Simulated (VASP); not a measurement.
# CsMg3 (Pmm2) in VASP: a series of runs, part 2 of 2

VASP 6.6.1. The steps go on from the part before.

### Step 3. Single point, LDA

INCAR reads:

```
PREC = Accurate ; ENCUT = 520
EDIFF = 1E-7 ; ISMEAR = 0
SIGMA = 0.28 ; LREAL = F
LASPH = T ; NELM = 100
ALGO = Normal ; ISIF = 2
LWAVE = F ; LCHARG = F
GGA = CA ; NBANDS = 16
```

KPOINTS reads:

```
Automatic mesh
0
Gamma
  4 4 2
```

POSCAR reads:

```
CsMg3
1.0
    3.7526040000      0.0000000000      0.0000000000
    0.0000000000      4.9007570000      0.0000000000
    0.0000000000      0.0000000000      8.4345170000
Cs Mg
1 3
Direct
    0.5000000000      0.0000000000      0.1375930000
    0.0000000000      0.0000000000      0.6641890000
    0.0000000000      0.5000000000      0.4491800000
    0.5000000000      0.5000000000      0.7490380000
```

Potentials or basis: VASP PAW LDA potentials, release 64 (Cs_sv, Mg).

Run with:

```
$ cat potpaw_LDA.64/Cs_sv/POTCAR potpaw_LDA.64/Mg/POTCAR > POTCAR
$ mpirun -np 1 vasp_std > vasp.out
```

OUTCAR:

```text
PREC = Accurate
   ENCUT = 520
   EDIFF = 1E-7
   ISMEAR = 0
   LREAL = F
   LASPH = T
   NELM = 100
   ISIF = 2
   GGA = CA

 ion  position               nearest neighbor table
   1  0.500  0.000  0.138-
   2  0.000  0.000  0.664-   3 3.05   3 3.05   4 3.17   4 3.17   4 3.17   4 3.17
   3  0.000  0.500  0.449-   2 3.05   2 3.05   4 3.15   4 3.15
   4  0.500  0.500  0.749-   3 3.15   3 3.15   2 3.17   2 3.17   2 3.17   2 3.17

  LATTYP: Found a simple orthorhombic cell.
[... 533 lines left out ...]

  FORCE on cell =-STRESS in cart. coord.  units (eV):
  Direction    XX          YY          ZZ          XY          YZ          ZX
  --------------------------------------------------------------------------------------
  -------------------------------------------------------------------------------------
  Total       -2.5231708     -0.8372923     -0.8103148      0.0000000      0.0000000      0.0000000
  in kB      -26.0616019     -8.6483158     -8.3696677      0.0000000      0.0000000      0.0000000
  external PRESSURE =     -14.3598618 kB  Pullay stress =       0.0000000 kB

 VOLUME and BASIS-vectors are now :
 -----------------------------------------------------------------------------
  energy-cutoff  :      520.00
  volume of cell :      155.12
      direct lattice vectors                 reciprocal lattice vectors
     3.752604000  0.000000000  0.000000000     0.266481622  0.000000000  0.000000000
     0.000000000  4.900757000  0.000000000     0.000000000  0.204050109  0.000000000
     0.000000000  0.000000000  8.434517000     0.000000000  0.000000000  0.118560434

 POSITION                                       TOTAL-FORCE (eV/Angst)
 -----------------------------------------------------------------------------------
      1.87630      0.00000      1.16053         0.000000      0.000000      0.020337
      0.00000      0.00000      5.60211         0.000000      0.000000      0.090859
      0.00000      2.45038      3.78862         0.000000      0.000000     -0.211816
      1.87630      2.45038      6.31777         0.000000      0.000000      0.100619
 -----------------------------------------------------------------------------------
    total drift:                                0.000000      0.000000     -0.000292

  FREE ENERGIE OF THE ION-ELECTRON SYSTEM (eV)
  ---------------------------------------------------
  free  energy   TOTEN  =        -5.4480249615 eV

  energy  without entropy=       -5.3302746843  energy(sigma->0) =       -5.38914982
```

stdout:

```text
POSCAR found type information on POSCAR CsMg
 POSCAR found :  2 types and       4 ions
 scaLAPACK will be used
 LDA part: xc-table for (Slater(with rela. corr.)+CA(PZ))
 , standard interpolation
 POSCAR, INCAR and KPOINTS ok, starting setup
 FFT: planning ... GRIDC
 FFT: planning ... GRID_SOFT
 FFT: planning ... GRID
 WAVECAR not read
 entering main loop
```

Wall time 12 s (1 thread of Intel Xeon 6975P-C (Granite Rapids), shared host); peak memory 0.21 GiB.

Results:

- Free energy: -5.4480 eV
- Pressure: -1.4 GPa
- Largest force: 0.212 eV/Å
- Band gap on the k mesh: none (metal or under the smearing width)

Forces in eV/Å, atoms in the order of the input:
```
Cs   0.000  0.000  0.020
Mg   0.000  0.000  0.091
Mg   0.000  0.000 -0.212
Mg   0.000  0.000  0.101
```

Stress tensor (GPa, compression positive):
```
-2.61  0.00  0.00
 0.00 -0.86  0.00
 0.00  0.00 -0.84
```

Levels at points of the mesh, in eV from the Fermi level:
| k point | band 4 | band 5 | band 6 | band 7 | band 8 | band 9 | band 10 | band 11 |
| --- | --- | --- | --- | --- | --- | --- | --- | --- |
| (0.00, 0.00, 0.00) | -9.30 | -5.69 | -2.37 | -1.25 | 0.02 | 0.77 | 1.78 | 2.01 |
| (0.50, 0.00, 0.00) | -9.74 | -3.29 | -2.81 | -0.89 | 0.40 | 1.23 | 1.72 | 1.73 |
| (0.00, 0.50, 0.00) | -9.29 | -4.43 | -3.75 | -1.94 | -0.20 | 0.44 | 1.02 | 2.74 |
| (0.50, 0.50, 0.00) | -9.79 | -2.22 | -1.57 | -1.35 | -0.98 | 0.04 | 0.40 | 0.45 |
| (0.00, 0.00, 0.50) | -9.30 | -5.54 | -3.11 | -0.10 | 0.13 | 0.76 | 1.23 | 1.59 |
| (0.50, 0.00, 0.50) | -9.74 | -3.36 | -2.67 | -0.45 | -0.40 | 1.02 | 1.95 | 2.40 |
| (0.00, 0.50, 0.50) | -9.29 | -4.49 | -3.59 | -1.66 | -1.02 | 0.21 | 1.66 | 2.79 |
| (0.50, 0.50, 0.50) | -9.79 | -2.14 | -1.66 | -1.51 | -0.83 | -0.51 | 0.97 | 1.46 |

Caveat: the k mesh is coarse (spacing up to 0.42 Å⁻¹), so the values aren't converged. The run has no spin-orbit coupling, so splittings on Cs are missing.
